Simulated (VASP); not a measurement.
## A vacancy on the N site in Ta2N

How easily does a vacancy on the N site form in Ta2N? The host is relaxed first, then a supercell is run with and without the defect. The start is a computed cell from the Materials Project.

Program: VASP 6.6.1. Level of theory: PBEsol; plane waves and PAW (Ta, N), in the first sound run; inputs show where later runs differ. Results are calculated unless marked as measured.

Most raw output is cut from this account.

### Step 1. The host crystal

Symmetry: P-3m1, No. 164, trigonal system. Conventional cell: a = 3.113 Å, b = 3.113 Å, c = 4.870 Å, α = 90.00°, β = 90.00°, γ = 120.00°. Ta has 3 N at 2.18 Å nearest. N has 6 Ta at 2.18 Å nearest. Farther neighbours and most contacts between anions are not listed.

Structure file:

```cif
data_structure
_symmetry_space_group_name_H-M 'P-3m1'
_symmetry_Int_Tables_number 164
_cell_length_a 3.1129
_cell_length_b 3.1129
_cell_length_c 4.8698
_cell_angle_alpha 90.000
_cell_angle_beta 90.000
_cell_angle_gamma 120.000
_cell_volume 40.87
loop_
_atom_site_label
_atom_site_type_symbol
_atom_site_symmetry_multiplicity
_atom_site_Wyckoff_symbol
_atom_site_fract_x
_atom_site_fract_y
_atom_site_fract_z
_atom_site_occupancy
Ta1 Ta 2 d 0.33333 0.66667 0.25471 1
N1 N 1 a 0.00000 0.00000 0.00000 1
```

### Step 2. The host at zero pressure

The later steps need the crystal at this functional's own lattice; a raised cutoff keeps the stress reliable while the cell changes.

INCAR reads:

```
SYSTEM = Ta2N
PREC = Accurate
ENCUT = 520
EDIFF = 1E-06
NELM = 120
ISMEAR = 0
SIGMA = 0.05
LREAL = .FALSE.
ALGO = Normal
GGA = PS
NBANDS = 13
LASPH = .TRUE.
LORBIT = 11
LWAVE = .FALSE.
LCHARG = .FALSE.
KPAR = 4
IBRION = 2
NSW = 40
ISIF = 3
EDIFFG = -0.02
POTIM = 0.4
```

POSCAR reads:

```
Ta2N
1.0
    3.1128615060      0.0000000000      0.0000000000
   -1.5564307530      2.6958171426      0.0000000000
    0.0000000000      0.0000000000      4.8698410000
Ta N
2 1
Direct
    0.3333333333      0.6666666667      0.2547110000
    0.6666666667      0.3333333333      0.7452890000
    0.0000000000      0.0000000000      0.0000000000
```

KPOINTS reads:

```
Automatic mesh
0
Gamma
7 7 4
0 0 0
```

Potentials, in the order of the species: Ta and N (PBE family, release 64).

Started as:

```sh
$ mpirun -np 4 vasp_std
```

It took 10 s on 4 MPI ranks of Intel Xeon 6975P-C (Granite Rapids), shared host; peak memory 0.66 GiB; 39 s of CPU time.

This run has no spin polarisation. Its electron count is odd, so without a moment it is a metal by construction. The k-mesh is coarse for a metal. The PAW data sets were made with PBE, which is usual practice but a small mismatch for other functionals. The data set Ta keeps the semicore shell frozen, which is cheaper and a little less accurate. The run keeps the 12 symmetry operations of its start, so it cannot find a distortion of lower symmetry.

The steps of the relaxation:

```
step  energy less that of the first step (eV)  largest force (eV/Å)  pressure (GPa)  volume (Å³)
   1                                   0.0000                0.2692           -9.75        40.87
   2                                   0.1373                0.7595           24.14        37.07
   3                                  -0.0433                0.0276           -0.14        39.57
   4                                  -0.0433                0.0346            0.07        39.54
   5                                  -0.0433                0.0414            0.28        39.52
   6                                  -0.0442                0.0166            0.24        39.52
   7                                  -0.0443                0.0134            0.23        39.52
```

```
conventional cell, symmetrised  before  after  change
                         a (Å)   3.113  3.087  -0.8 %
                         b (Å)   3.113  3.087  -0.8 %
                         c (Å)   4.870  4.788  -1.7 %
              volume (Å³/atom)   13.62  13.17  -3.3 %
```

Final coordinates:

```xyz
3
Lattice="3.0871 0.0000 0.0000 -1.5436 2.6735 0.0000 0.0000 0.0000 4.7879" Properties=species:S:1:pos:R:3 pbc="T T T"
Ta    0.0000    1.7824    1.2173
Ta    1.5436    0.8912    3.5706
N     0.0000    0.0000    0.0000
```

This step gave:

```yaml
electronic_cycles: 42
electrons: 15
free_energy_toten: -36.63 eV
energy_at_zero_smearing: -36.63 eV
fermi_energy: 7.920 eV
metallic: yes
```

The run ended after 7 ionic steps, 0.044 eV below its first step, once forces and stress met EDIFFG = -0.02.

### Step 3. The supercell without the defect

System of this step: Ta2N. It takes space group P-3m1 (No. 164, trigonal). The conventional cell has a = 3.087 Å, b = 3.087 Å, c = 4.788 Å, α = 90.00°, β = 90.00°, γ = 120.00°. Nearest to Ta lie 3 N at 2.16 Å. N has 6 Ta at 2.16 Å nearest. Farther neighbours and most contacts between anions are not listed.

The same cell, mesh and cutoff without the defect give the energy to subtract and, in a gapped host, the band edges to count from, so that most errors cancel.

INCAR reads:

```
SYSTEM = Ta2N
PREC = Normal
ENCUT = 400
EDIFF = 1E-05
NELM = 120
ISMEAR = 1
SIGMA = 0.2
LREAL = Auto
ALGO = Fast
GGA = PS
NBANDS = 116
LASPH = .TRUE.
LORBIT = 11
LWAVE = .FALSE.
LCHARG = .FALSE.
KPAR = 4
```

POSCAR reads:

```
Ta2N
1.0
   -4.6306974711      2.6735344314      4.7879493735
    4.6306974711     -2.6735344314      4.7879493735
    4.6306974711      8.0206032942    -14.3638481205
Ta N
24 12
Direct
    0.4604578058      0.2937911391      0.1666666667
    0.9604578058      0.7937911391      0.1666666667
    0.9604578058      0.2937911391      0.3333333333
    0.4604578058      0.7937911391      0.3333333333
    0.4604578058      0.2937911391      0.5000000000
    0.9604578058      0.7937911391      0.5000000000
    0.9604578058      0.2937911391      0.6666666667
    0.4604578058      0.7937911391      0.6666666667
    0.4604578058      0.2937911391      0.8333333333
    0.9604578058      0.7937911391      0.8333333333
    0.9604578058      0.2937911391      0.0000000000
    0.4604578058      0.7937911391      0.0000000000
    0.5395421942      0.7062088609      0.1666666667
    0.0395421942      0.2062088609      0.1666666667
    0.0395421942      0.7062088609      0.3333333333
    0.5395421942      0.2062088609      0.3333333333
    0.5395421942      0.7062088609      0.5000000000
    0.0395421942      0.2062088609      0.5000000000
    0.0395421942      0.7062088609      0.6666666667
    0.5395421942      0.2062088609      0.6666666667
    0.5395421942      0.7062088609      0.8333333333
    0.0395421942      0.2062088609      0.8333333333
    0.0395421942      0.7062088609      0.0000000000
    0.5395421942      0.2062088609      0.0000000000
    0.0000000000      0.0000000000      0.0000000000
    0.5000000000      0.5000000000      0.0000000000
    0.5000000000      0.0000000000      0.1666666667
    0.0000000000      0.5000000000      0.1666666667
    0.0000000000      0.0000000000      0.3333333333
    0.5000000000      0.5000000000      0.3333333333
    0.5000000000      0.0000000000      0.5000000000
    0.0000000000      0.5000000000      0.5000000000
    0.0000000000      0.0000000000      0.6666666667
    0.5000000000      0.5000000000      0.6666666667
    0.5000000000      0.0000000000      0.8333333333
    0.0000000000      0.5000000000      0.8333333333
```

KPOINTS reads:

```
Automatic mesh
0
Gamma
5 5 5
0 0 0
```

Started as:

```sh
$ mpirun -np 4 vasp_std
```

The job ended after 5.4 min (4 MPI ranks; peak memory 3.7 GiB).

Numbers from this step:

```yaml
electronic_cycles: 15
electrons: 180
free_energy_toten: -439.5659 eV
energy_at_zero_smearing: -439.5589 eV
fermi_energy: 7.836 eV
```

At this cutoff and mesh the cell shows a pressure of -1.7 GPa, where the relaxation had removed it: an error of the smaller basis, which host and defect cells share.

The host is treated as a metal, as its relaxation found a gap under 0.3 eV or none, and only the neutral defect is run.

### Step 4. Relaxing the atoms

This step: PBEsol; plane waves and PAW (N) (VASP 6.6.1).

System of this step: N2. The cell holds 2 atoms: 2 N. Cell: a = 11.000 Å, b = 11.500 Å, c = 14.000 Å, α = 90.0°, β = 90.0°, γ = 90.0°. Vacuum lies along a, b and c.

The reference for N is the N2 molecule, relaxed in a box at the cutoff of the large cell.

INCAR reads:

```
SYSTEM = N
PREC = Normal
ENCUT = 400
EDIFF = 1E-05
NELM = 120
ISMEAR = 0
SIGMA = 0.01
LREAL = Auto
ALGO = Fast
GGA = PS
NBANDS = 11
LORBIT = 11
LWAVE = .FALSE.
LCHARG = .FALSE.
NCORE = 4
LASPH = .TRUE.
IBRION = 2
NSW = 20
ISIF = 2
EDIFFG = -0.03
POTIM = 0.4
MAXMIX = 40
ISYM = 0
```

POSCAR reads:

```
N
1.0
   11.0000000000      0.0000000000      0.0000000000
    0.0000000000     11.5000000000      0.0000000000
    0.0000000000      0.0000000000     14.0000000000
N
2
Direct
    0.5000000000      0.5000000000      0.4607142900
    0.5000000000      0.5000000000      0.5392857100
```

KPOINTS reads:

```
Automatic mesh
0
Gamma
1 1 1
0 0 0
```

The projector-augmented-wave data sets are N (PBE family, release 64).

Started as:

```sh
$ mpirun -np 4 vasp_gam
```

Run time: 9.2 s. Hardware: 4 MPI ranks; peak memory 0.84 GiB; 34 s of CPU time.

Relaxation path:

```
step  energy less that of the first step (eV)  largest force (eV/Å)
   1                                   0.0000                2.5480
   2                                   1.5912               14.0802
   3                                  -0.0195                0.2210
   4                                  -0.0196                0.0111
```

Final coordinates:

```xyz
2
Lattice="11.0000 0.0000 0.0000 0.0000 11.5000 0.0000 0.0000 0.0000 14.0000" Properties=species:S:1:pos:R:3
N     5.5000    5.7500    6.4421
N     5.5000    5.7500    7.5579
```

Numbers from this step:

```yaml
electronic_cycles: 43
electrons: 10
free_energy_toten: -17.03 eV
gap_between_the_highest_filled_and_lowest_empty_level: 7.996 eV
```

The run ended after 4 ionic steps, 0.020 eV below its first step, once the forces on the free atoms met EDIFFG = -0.03.

Energy at zero smearing: -17.03300 eV.

### Step 5. Reference Ta

This step: PBEsol; plane waves and PAW (Ta) (VASP 6.6.1).

System of this step: Ta. It takes space group Im-3m (No. 229, cubic). The conventional cell has a = 3.310 Å, b = 3.310 Å, c = 3.310 Å, α = 90.00°, β = 90.00°, γ = 90.00°. Nearest to Ta lie 8 Ta at 2.87 Å.

Ta is not exchanged here; its energy serves the host's formation enthalpy.

INCAR reads:

```
SYSTEM = Ta
PREC = Normal
ENCUT = 400
EDIFF = 1E-05
NELM = 120
ISMEAR = 1
SIGMA = 0.1
LREAL = Auto
ALGO = Fast
GGA = PS
NBANDS = 8
LASPH = .TRUE.
LORBIT = 11
LWAVE = .FALSE.
LCHARG = .FALSE.
KPAR = 4
IBRION = 2
NSW = 25
ISIF = 3
EDIFFG = -0.02
POTIM = 0.4
```

POSCAR reads:

```
Ta
1.0
   -1.6550000000      1.6550000000      1.6550000000
    1.6550000000     -1.6550000000      1.6550000000
    1.6550000000      1.6550000000     -1.6550000000
Ta
1
Direct
    0.0000000000      0.0000000000      0.0000000000
```

KPOINTS reads:

```
Automatic mesh
0
Gamma
11 11 11
0 0 0
```

Potentials, in the order of the species: Ta (PBE family, release 64).

Started as:

```sh
$ mpirun -np 4 vasp_std
```

The job ended after 2.6 s (4 MPI ranks; peak memory 0.4 GiB; 8.1 s of CPU time).

The run keeps the 48 symmetry operations of its start, so it cannot find a distortion of lower symmetry.

Step by step:

```
step  energy less that of the first step (eV)  largest force (eV/Å)  pressure (GPa)  volume (Å³)
   1                                   0.0000                0.0000           -7.61        18.13
   2                                   0.0378                0.0000           16.93        16.38
   3                                  -0.0167                0.0000           -0.09        17.49
```

```
conventional cell, symmetrised  before  after  change
                         a (Å)   3.310  3.270  -1.2 %
                         b (Å)   3.310  3.270  -1.2 %
                         c (Å)   3.310  3.270  -1.2 %
              volume (Å³/atom)   18.13  17.49  -3.6 %
```

Final coordinates:

```cif
data_structure
_symmetry_space_group_name_H-M 'P 1'
_symmetry_Int_Tables_number 1
_cell_length_a 2.8321
_cell_length_b 2.8321
_cell_length_c 2.8321
_cell_angle_alpha 109.471
_cell_angle_beta 109.471
_cell_angle_gamma 109.471
_cell_volume 17.49
loop_
_atom_site_label
_atom_site_type_symbol
_atom_site_fract_x
_atom_site_fract_y
_atom_site_fract_z
_atom_site_occupancy
Ta1 Ta 0.00000 0.00000 0.00000 1
```

Numbers from this step:

| Property | Result |
| --- | --- |
| electronic cycles | 22 |
| electrons | 5 |
| free energy (TOTEN) | -12.62 eV |
| energy at zero smearing | -12.62 eV |
| Fermi energy | 5.822 eV |

The run ended after 3 ionic steps, 0.017 eV below its first step, once forces and stress met EDIFFG = -0.02.

Energy at zero smearing: -12.61870 eV.

### Step 6. Relaxing the defect

This step: PBEsol; plane waves and PAW (Ta, N) (VASP 6.6.1).

System of this step: Ta24N11. The cell holds 35 atoms: 24 Ta and 11 N. Cell: a = 7.177 Å, b = 7.177 Å, c = 17.091 Å, α = 124.1°, β = 124.1°, γ = 96.3°. It derives from Ta2N. Nearest the centre at fractional (0.000, 0.000, 0.000): Ta23 at 2.16 Å, Ta11 at 2.16 Å, Ta21 at 2.16 Å, Ta1 at 2.16 Å, Ta10 at 2.16 Å, Ta14 at 2.16 Å, N29 at 3.09 Å, N33 at 3.09 Å.

The host is treated as a metal, since its gap is under 0.3 eV or closed. The run keeps 4 symmetry operations, which cuts the number of k-points but bars distortions that break them. The atoms relax at the host's fixed cell.

INCAR reads:

```
SYSTEM = Ta24N11
PREC = Normal
ENCUT = 400
EDIFF = 1E-05
NELM = 120
ISMEAR = 1
SIGMA = 0.2
LREAL = Auto
ALGO = Fast
GGA = PS
NBANDS = 112
LASPH = .TRUE.
LORBIT = 11
LWAVE = .FALSE.
LCHARG = .TRUE.
KPAR = 4
IBRION = 2
NSW = 50
ISIF = 2
EDIFFG = -0.03
POTIM = 0.4
MAXMIX = 40
ISYM = 2
```

POSCAR reads:

```
Ta24N11
1.0
   -4.6306974711      2.6735344314      4.7879493735
    4.6306974711     -2.6735344314      4.7879493735
    4.6306974711      8.0206032942    -14.3638481205
Ta N
24 11
Direct
    0.4604578100      0.2937911400      0.1666666700
    0.9604578100      0.7937911400      0.1666666700
    0.9604578100      0.2937911400      0.3333333300
    0.4604578100      0.7937911400      0.3333333300
    0.4604578100      0.2937911400      0.5000000000
    0.9604578100      0.7937911400      0.5000000000
    0.9604578100      0.2937911400      0.6666666700
    0.4604578100      0.7937911400      0.6666666700
    0.4604578100      0.2937911400      0.8333333300
    0.9604578100      0.7937911400      0.8333333300
    0.9604578100      0.2937911400      0.0000000000
    0.4604578100      0.7937911400      0.0000000000
    0.5395421900      0.7062088600      0.1666666700
    0.0395421900      0.2062088600      0.1666666700
    0.0395421900      0.7062088600      0.3333333300
    0.5395421900      0.2062088600      0.3333333300
    0.5395421900      0.7062088600      0.5000000000
    0.0395421900      0.2062088600      0.5000000000
    0.0395421900      0.7062088600      0.6666666700
    0.5395421900      0.2062088600      0.6666666700
    0.5395421900      0.7062088600      0.8333333300
    0.0395421900      0.2062088600      0.8333333300
    0.0395421900      0.7062088600      0.0000000000
    0.5395421900      0.2062088600      0.0000000000
    0.5000000000      0.5000000000      0.0000000000
    0.5000000000      0.0000000000      0.1666666700
    0.0000000000      0.5000000000      0.1666666700
    0.0000000000      0.0000000000      0.3333333300
    0.5000000000      0.5000000000      0.3333333300
    0.5000000000      0.0000000000      0.5000000000
    0.0000000000      0.5000000000      0.5000000000
    0.0000000000      0.0000000000      0.6666666700
    0.5000000000      0.5000000000      0.6666666700
    0.5000000000      0.0000000000      0.8333333300
    0.0000000000      0.5000000000      0.8333333300
```

KPOINTS reads:

```
Automatic mesh
0
Gamma
5 5 5
0 0 0
```

Potentials, in the order of the species: Ta and N (PBE family, release 64).

Started as:

```sh
$ mpirun -np 4 vasp_std
```

Elapsed: 18 min, on 4 MPI ranks; peak memory 3.9 GiB.

The run keeps the 4 symmetry operations of its start, so it cannot find a distortion of lower symmetry.

[end of part 1 of 2]

[Lines on the potential files, build, host, timing and source positions are cut from VASP's logs without a mark.]

[Logs are printed without paths, hosts, clocks, repeated set-up lines and the standing remarks that a program may print on its own settings, such as how far it seeks lower states.]

[Hosts, paths, dates, database ids (printed as entryN), source tags and the programs' standing remarks are cut or masked in the printed files.]

[Runs that stopped without an error message from VASP are left out.]

[In band tables of VASP the shares of atoms and orbitals are scaled to a sum of 1 inside the atoms' spheres.]
